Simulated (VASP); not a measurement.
# PbAu2 (Fd-3m) in VASP: settings compared

PbAu2 is run at these levels: LDA, PBEsol, BLYP+D3(BJ); tasks: single point.

All numbers are computed with VASP 6.6.1; they aren't measurements. Logs are shortened: lines on timing, memory, paths and dates and some standing lists are left out, and cuts for length are marked.

## 1. The cell of the first run

Symmetry: Fd-3m, No. 227, cubic system. Conventional cell: a = 7.878 Å, b = 7.878 Å, c = 7.878 Å, α = 90.00°, β = 90.00°, γ = 90.00°. Pb (site symmetry -43m) has 12 Au at 3.27 Å and 4 Pb at 3.41 Å within 4.3 Å. Au (site symmetry -3m) has 6 Au at 2.79 Å and 6 Pb at 3.27 Å within 3.7 Å.

## 2. Single point, LDA

The input, INCAR:

```
ALGO = Normal
EDIFF = 1E-6
ENCUT = 500
GGA = CA
GGA_COMPAT = False
ISIF = 2
ISMEAR = -1
LASPH = True
LCHARG = False
LREAL = False
LWAVE = False
NBANDS = 45
NELM = 120
PREC = Accurate
SIGMA = 0.1
```

The input, KPOINTS:

```
k-points
0
Gamma
  7 7 7
```

The input, POSCAR:

```
PbAu2
1.0
    5.5703172324      0.0000000000      0.0000000000
    2.7851586162      4.8240362304      0.0000000000
    2.7851586162      1.6080120768      4.5481449749
Pb Au
2 4
Direct
    0.0000000000      0.0000000000      0.0000000000
    0.2500000000      0.2500000000      0.2500000000
    0.6250000000      0.6250000000      0.6250000000
    0.1250000000      0.6250000000      0.6250000000
    0.6250000000      0.6250000000      0.1250000000
    0.6250000000      0.1250000000      0.6250000000
```

Potentials or basis: VASP PAW LDA potentials, release 64 (Pb_d, Au).

Launch:

```sh
$ cat potpaw_LDA.64/Pb_d/POTCAR potpaw_LDA.64/Au/POTCAR > POTCAR
$ mpirun -np 1 vasp_std > vasp.out
```

OUTCAR:

```text
EDIFF = 1E-6
   ENCUT = 500
   GGA = CA
   ISIF = 2
   ISMEAR = -1
   LASPH = True
   LREAL = False
   NELM = 120
   PREC = Accurate

 ion  position               nearest neighbor table
   1  0.000  0.000  0.000-   3 3.27   4 3.27   6 3.27   6 3.27   6 3.27   3 3.27   4 3.27   4 3.27
                             3 3.27   5 3.27   5 3.27   5 3.27   2 3.41   2 3.41   2 3.41   2 3.41
   2  0.250  0.250  0.250-   3 3.27   4 3.27   6 3.27   6 3.27   6 3.27   3 3.27   4 3.27   3 3.27
                             4 3.27   5 3.27   5 3.27   5 3.27   1 3.41   1 3.41   1 3.41   1 3.41
   3  0.625  0.625  0.625-   5 2.79   5 2.79   4 2.79   4 2.79   6 2.79   6 2.79   1 3.27   2 3.27
                             1 3.27   2 3.27   1 3.27   2 3.27
   4  0.125  0.625  0.625-   5 2.79   5 2.79   3 2.79   3 2.79   6 2.79   6 2.79   1 3.27   2 3.27
                             2 3.27   1 3.27   2 3.27   1 3.27
   5  0.625  0.625  0.125-   3 2.79   3 2.79   4 2.79   4 2.79   6 2.79   6 2.79   1 3.27   2 3.27
                             1 3.27   2 3.27   1 3.27   2 3.27
   6  0.625  0.125  0.625-   5 2.79   5 2.79   3 2.79   4 2.79   3 2.79   4 2.79   1 3.27   2 3.27
                             2 3.27   1 3.27   1 3.27   2 3.27

  LATTYP: Found a face centered cubic cell.
 ALAT       =     7.8776181768

  Lattice vectors:

 A1 = (   5.5703172324,   0.0000000000,   0.0000000000)
 A2 = (   2.7851586162,   4.8240362304,   0.0000000000)
 A3 = (   2.7851586162,   1.6080120768,   4.5481449749)

Analysis of symmetry for initial positions (statically):
=====================================================================
 Subroutine PRICEL returns:
 Original cell was already a primitive cell.

 Routine SETGRP: Setting up the symmetry group for a
 face centered cubic supercell.

 Subroutine GETGRP returns: Found 48 space group operations
 (whereof 24 operations were pure point group operations)
 out of a pool of 48 trial point group operations.

The static configuration has the point symmetry T_d .
 The point group associated with its full space group is O_h .

Analysis of symmetry for dynamics (positions and initial velocities):
=====================================================================
 Subroutine PRICEL returns:
 Original cell was already a primitive cell.

 Routine SETGRP: Setting up the symmetry group for a
 face centered cubic supercell.

 Subroutine GETGRP returns: Found 48 space group operations
 (whereof 24 operations were pure point group operations)
 out of a pool of 48 trial point group operations.

The dynamic configuration has the point symmetry T_d .
 The point group associated with its full space group is O_h .

 Subroutine INISYM returns: Found 48 space group operations
 (whereof 24 operations are pure point group operations),
 and found     1 'primitive' translations

----------------------------------------------------------------------------------------

                                     Primitive cell

  volume of cell :     122.2151

  direct lattice vectors                    reciprocal lattice vectors
     5.570317232  0.000000000  0.000000000     0.179522989 -0.103647646 -0.073289953
     2.785158616  4.824036230  0.000000000     0.000000000  0.207295292 -0.073289953
     2.785158616  1.608012077  4.548144975     0.000000000  0.000000000  0.219869860

  length of vectors
     5.570317232  5.570317232  5.570317232     0.219869860  0.219869860  0.219869860

  position of ions in fractional coordinates (direct lattice)
     0.000000000  0.000000000  0.000000000
     0.250000000  0.250000000  0.250000000
     0.625000000  0.625000000  0.625000000
     0.125000000  0.625000000  0.625000000
     0.625000000  0.625000000  0.125000000
     0.625000000  0.125000000  0.625000000

  ion indices of the primitive-cell ions
   primitive index   ion index
                 1           1
                 2           2
                 3           3
                 4           4
                 5           5
                 6           6

----------------------------------------------------------------------------------------

 KPOINTS: k-points

Automatic generation of k-mesh.
 Grid dimensions read from file:
 generate k-points for:    7    7    7

 Generating k-lattice:

  Cartesian coordinates                     Fractional coordinates (reciprocal lattice)
     0.025646141 -0.014806807 -0.010469993     0.142857143 -0.000000000 -0.000000000
     0.000000000  0.029613613 -0.010469993     0.000000000  0.142857143 -0.000000000
     0.000000000  0.000000000  0.031409980     0.000000000  0.000000000  0.142857143

  Length of vectors
     0.031409980  0.031409980  0.031409980

  Shift w.r.t. Gamma in fractional coordinates (k-lattice)
     0.000000000  0.000000000  0.000000000

 Subroutine IBZKPT returns following result:
 ===========================================

 Found     20 irreducible k-points:

 Following reciprocal coordinates:
            Coordinates               Weight
  0.000000  0.000000  0.000000      1.000000
  0.142857 -0.000000  0.000000      8.000000
  0.285714 -0.000000  0.000000      8.000000
  0.428571 -0.000000  0.000000      8.000000
  0.142857  0.142857  0.000000      6.000000
  0.285714  0.142857 -0.000000     24.000000
[... 12 lines left out ...]
 -0.428571  0.428571  0.142857     24.000000
 -0.285714  0.428571  0.142857     24.000000
   k-points           NKPTS =     20   k-points in BZ     NKDIM =     20   number of bands    NBANDS=     45
   number of dos      NEDOS =    301   number of ions     NIONS =      6
   total plane-waves  NPLWV =  74088
   dimension x,y,z NGX =    42 NGY =   42 NGZ =   42
   dimension x,y,z NGXF=    84 NGYF=   84 NGZF=   84
   ions per type =               2   4
   NGX,Y,Z   is equivalent  to a cutoff of  12.53, 12.53, 12.53 a.u.
   NGXF,Y,Z  is equivalent  to a cutoff of  25.07, 25.07, 25.07 a.u.
 SYSTEM =  unknown system
   PREC   = accura    normal or accurate (medium, high low for compatibility)
   ISTART =      0    job   : 0-new  1-cont  2-samecut
   ICHARG =      2    charge: 1-file 2-atom 10-const
   ISPIN  =      1    spin polarized calculation?
   LNONCOLLINEAR =      F non collinear calculations
   LSORBIT =      F    spin-orbit coupling
   LASPH  =      T    aspherical Exc in radial PAW
   ENCUT  =  500.0 eV  36.75 Ry    6.06 a.u.  10.16 10.16 10.16*2*pi/ulx,y,z
   NELM   =    120;   NELMIN=  2; NELMDL= -5     # of ELM steps
   EDIFF  = 0.1E-05   stopping-criterion for ELM
   LREAL  =      F    real-space projection
   EDIFFG = 0.1E-04   stopping-criterion for IOM
   NSW    =      0    number of steps for IOM
   IBRION =     -1    ionic relax: 0-MD 1-quasi-New 2-CG
   NFREE  =      0    steps in history (QN), initial steepest desc. (CG)
   ISIF   =      2    stress and relaxation
   ISYM   =      2    0-nonsym 1-usesym 2-fastsym
   POTIM  = 0.5000    time-step for ionic-motion
   TEBEG  =    0.0;   TEEND  =   0.0 temperature during run
   PSTRESS=    0.0 pullay stress
   NELECT =      72.0000    total number of electrons
   NUPDOWN=      -1.0000    fix difference up-down
   EMIN   =  10.00;   EMAX   =-10.00  energy-range for DOS
   EFERMI =   0.00;   METHOD = LEGACY
   ISMEAR =    -1;   SIGMA  =   0.10  broadening in eV -4-tet -1-fermi 0-gaus
   EFERMI_NEDOS =   21; number of points for ismear=-14 and -15
   IALGO  =     38    algorithm
   IMIX   =      4    mixing-type and parameters
     AMIX     =   0.40;   BMIX     =  1.00
     AMIX_MAG =   1.60;   BMIX_MAG =  1.00
  volume/ion in A,a.u.               =      20.37       137.46
  Fermi-wavevector in a.u.,A,eV,Ry     =   1.372390  2.593440 25.625935  1.883453
  Thomas-Fermi vector in A             =   2.498001
   LORBIT       =      0    0 simple, 1 ext, 2 COOP (PROOUT), +10 PAW based schemes
   GGA     = CA    functional components
   LHFCALC =     F    Hartree Fock is set to
   AEXX    =    0.0000 exact exchange contribution
   IVDW    =     0    specifies the selected vdW correction
   LEPSILON=     F    determine dielectric tensor
   LRPA    =     F    only Hartree local field effects (RPA)
 non-spin polarized calculation
  energy-cutoff  :      500.00
  volume of cell :      122.22
 maximum number of plane-waves:      3123
 NGX is ok and might be reduce to    42
   NGX = 21   NGY = 21   NGZ = 21

 number of electron      71.9999994 magnetization

 Free energy of the ion-electron system (eV)
  ---------------------------------------------------
  ext. energy  EPLUGINS =         0.00000000
  ---------------------------------------------------
  free energy    TOTEN  =       -26.59230436 eV

  energy without entropy =      -26.53489966  energy(sigma->0) =      -26.56360201

 E-fermi :   8.7497     XC(G=0): -12.1279

 val. band max:        8.7314501298   @ k =   0.1429  -0.0000   0.0000
 cond. band min:       8.7784132634   @ k =   0.4286   0.2857   0.1429
 fundamental gap:      0.0469631336
 Fermi energy:         8.7497258526

 k-point     1 :       0.0000    0.0000    0.0000
  band No.  band energies     occupation
      1      -8.0775      2.00000
      2      -8.0775      2.00000
      3      -8.0775      2.00000
      4      -8.0525      2.00000
      5      -8.0525      2.00000
      6      -7.8973      2.00000
[... 37 lines left out ...]
     44      12.7649      0.00000
     45      12.7649      0.00000

 k-point     2 :       0.1429   -0.0000    0.0000
  band No.  band energies     occupation
      1      -8.0853      2.00000
      2      -8.0853      2.00000
      3      -8.0737      2.00000
      4      -8.0426      2.00000
      5      -8.0426      2.00000
      6      -7.9127      2.00000
[... 37 lines left out ...]
     44      13.6907      0.00000
     45      13.7366      0.00000

 k-point     3 :       0.2857   -0.0000    0.0000
  band No.  band energies     occupation
      1      -8.0918      2.00000
      2      -8.0918      2.00000
      3      -8.0689      2.00000
      4      -8.0323      2.00000
      5      -8.0323      2.00000
      6      -7.9241      2.00000
[... 805 lines left out ...]
     44      15.0007      0.00000
     45      15.6106      0.00000

 k-point    20 :      -0.2857    0.4286    0.1429
  band No.  band energies     occupation
      1      -8.1173      2.00000
      2      -8.1093      2.00000
      3      -8.0304      2.00000
      4      -7.9956      2.00000
      5      -7.9930      2.00000
      6      -7.9740      2.00000
[... 37 lines left out ...]
     44      15.3597      0.00000
     45      15.6946      0.00000

------------------------ aborting loop because EDIFF is reached ----------------------------------------

  FORCE on cell =-STRESS in cart. coord.  units (eV):
  Direction    XX          YY          ZZ          XY          YZ          ZX
  --------------------------------------------------------------------------------------
  -------------------------------------------------------------------------------------
  Total        0.1770895      0.1770895      0.1770895     -0.0000000      0.0000000      0.0000000
  in kB        2.3215527      2.3215527      2.3215527     -0.0000000      0.0000000      0.0000000
  external PRESSURE =       2.3215527 kB  Pullay stress =       0.0000000 kB

 VOLUME and BASIS-vectors are now :
 -----------------------------------------------------------------------------
  energy-cutoff  :      500.00
  volume of cell :      122.22
      direct lattice vectors                 reciprocal lattice vectors
     5.570317232  0.000000000  0.000000000     0.179522989 -0.103647646 -0.073289953
     2.785158616  4.824036230  0.000000000     0.000000000  0.207295292 -0.073289953
     2.785158616  1.608012077  4.548144975     0.000000000  0.000000000  0.219869860

 POSITION                                       TOTAL-FORCE (eV/Angst)
 -----------------------------------------------------------------------------------
      0.00000      0.00000      0.00000         0.000000      0.000000      0.000000
      2.78516      1.60801      1.13704        -0.000000     -0.000000     -0.000000
      6.96290      4.02003      2.84259        -0.000000      0.000000     -0.000000
      4.17774      4.02003      2.84259        -0.000000      0.000000     -0.000000
      5.57032      3.21602      0.56852        -0.000000      0.000000     -0.000000
      5.57032      1.60801      2.84259        -0.000000      0.000000     -0.000000
 -----------------------------------------------------------------------------------
    total drift:                                0.000000      0.000000      0.000000

  FREE ENERGIE OF THE ION-ELECTRON SYSTEM (eV)
  ---------------------------------------------------
  free  energy   TOTEN  =       -26.5923043626 eV

  energy  without entropy=      -26.5348996631  energy(sigma->0) =      -26.56360201
```

It took 2.3 min on 1 thread of Oxide Virtual Turin-like, shared host; peak memory 0.22 GiB.

Results:

- Free energy: -26.5923 eV
- Pressure: 0.2 GPa
- Band gap on the k mesh: zero (bands 36 and 37 overlap by 0.11 eV)

Levels at points of the mesh, in eV from the Fermi level:
| k point | band 34 | band 35 | band 36 | band 37 | band 38 | band 39 |
| --- | --- | --- | --- | --- | --- | --- |
| (0.00, 0.00, 0.00) | -1.06 | -1.06 | -1.06 | 0.35 | 1.41 | 1.41 |

Caveat: spin-orbit coupling is left out, which moves the levels of the heavy elements.

## 3. Single point, PBEsol

This run uses another cell than the first one, of 20.97 Å³/atom.

The input, INCAR:

```
PREC = Accurate ; ENCUT = 500
EDIFF = 1E-6 ; ISMEAR = -1
SIGMA = 0.1 ; LREAL = F
LASPH = T ; NELM = 120
ALGO = Normal ; ISIF = 2
LWAVE = F ; LCHARG = F
GGA = PS ; NBANDS = 45
GGA_COMPAT = F
```

The input, KPOINTS:

```
Automatic mesh
0
Gamma
  7 7 7
```

Changes to POSCAR since step 2:

```diff
@@ -2,5 +2,5 @@
 1.0
-    5.5703172324      0.0000000000      0.0000000000
-    2.7851586162      4.8240362304      0.0000000000
-    2.7851586162      1.6080120768      4.5481449749
+    5.6247495066      0.0000000000      0.0000000000
+    2.8123747533      4.8711759627      0.0000000000
+    2.8123747533      1.6237253209      4.5925887407
 Pb Au
```

Potentials or basis: VASP PAW PBE potentials, release 64 (Pb_d, Au).

Launch:

```sh
$ cat potpaw_PBE.64/Pb_d/POTCAR potpaw_PBE.64/Au/POTCAR > POTCAR
$ mpirun -np 1 vasp_std > vasp.out
```

It took 2.3 min on 1 thread of Oxide Virtual Turin-like, shared host; peak memory 0.26 GiB.

It converged, with:

| Item | Value |
| --- | --- |
| Free energy | -24.0610 eV |
| Pressure | -0.2 GPa |
| Band gap on the k mesh | zero (bands 36 and 37 overlap by 0.09 eV) |

Levels at points of the mesh, in eV from the Fermi level:
| k point | band 34 | band 35 | band 36 | band 37 | band 38 | band 39 |
| --- | --- | --- | --- | --- | --- | --- |
| (0.00, 0.00, 0.00) | -0.97 | -0.97 | -0.97 | 0.40 | 1.37 | 1.37 |

Caveat: the PAW data sets were made with another functional, which shifts forces and pressure a little; spin-orbit coupling is left out, which moves the levels of the heavy elements.

## 4. Single point, BLYP+D3(BJ)

This run uses another cell than the first one, of 21.71 Å³/atom.

The input, INCAR:

```
  PREC = Accurate
  ENCUT = 500
  EDIFF = 1E-6
  ISMEAR = -1
  SIGMA = 0.1
  LREAL = False
  LASPH = True
  NELM = 120
  ALGO = Normal
  ISIF = 2
  LWAVE = False
  LCHARG = False
  GGA = B5
  ALDAX = 1.0
  AGGAX = 1.0
  AGGAC = 1.0
  ALDAC = 0.0
  IVDW = 12
  VDW_S6 = 1.0
  VDW_S8 = 2.6996
  VDW_A1 = 0.4298
  VDW_A2 = 4.2359
  NBANDS = 45
  GGA_COMPAT = False
```

The input, KPOINTS:

```
regular mesh
0
Gamma
  7 7 7
```

Changes to POSCAR since step 3:

```diff
@@ -2,5 +2,5 @@
 1.0
-    5.6247495066      0.0000000000      0.0000000000
-    2.8123747533      4.8711759627      0.0000000000
-    2.8123747533      1.6237253209      4.5925887407
+    5.6896866866      0.0000000000      0.0000000000
+    2.8448433433      4.9274132102      0.0000000000
+    2.8448433433      1.6424710701      4.6456097262
 Pb Au
```

Launch:

```sh
$ cat potpaw_PBE.64/Pb_d/POTCAR potpaw_PBE.64/Au/POTCAR > POTCAR
$ mpirun -np 1 vasp_std > vasp.out
```

Run time: 2.6 min. Hardware: 1 thread of Oxide Virtual Turin-like, shared host; peak memory 0.27 GiB.

Results (log left out):

```
Free energy                : -23.3529 eV
Pressure                   : 0.4 GPa
Dispersion energy per atom : -1.262 eV
```

Levels at points of the mesh, in eV from the Fermi level:
| k point | band 34 | band 35 | band 36 | band 37 | band 38 | band 39 |
| --- | --- | --- | --- | --- | --- | --- |
| (0.00, 0.00, 0.00) | -0.74 | -0.74 | -0.74 | 0.67 | 1.30 | 1.30 |

Caveat: the dispersion term is far too large for a dense solid, which distorts pressure and volume; the PAW data sets were made with another functional, which shifts forces and pressure a little; spin-orbit coupling is left out, which moves the levels of the heavy elements.

## 5. Summary

```csv
level,potentials or basis,cell,gap on the mesh (eV),pressure (GPa)
LDA,"VASP PAW LDA potentials, release 64 (Pb_d, Au)","a = 5.570 Å, angles 60.0°, 6 atoms",none,0.2
PBEsol,"VASP PAW PBE potentials, release 64 (Pb_d, Au)","a = 5.625 Å, angles 60.0°, 6 atoms",none,-0.2
BLYP+D3(BJ),"VASP PAW PBE potentials, release 64 (Pb_d, Au)","a = 5.690 Å, angles 60.0°, 6 atoms",-,0.4
```

Alike in all rows: task single point; no spin polarisation; k mesh 7 × 7 × 7; cutoff (eV) 500; smearing fermi-dirac 0.1 eV.

Caveats: spin-orbit coupling is left out, which moves the levels of the heavy elements; the PAW data sets were made with another functional, which shifts forces and pressure a little (at least some runs); the dispersion term is far too large for a dense solid, which distorts pressure and volume (at least some runs).

Total energies depend on the potentials used, so only differences within one code and one set of settings carry meaning.

The gap in the log of VASP goes by the Fermi energy; the results here count the filled bands.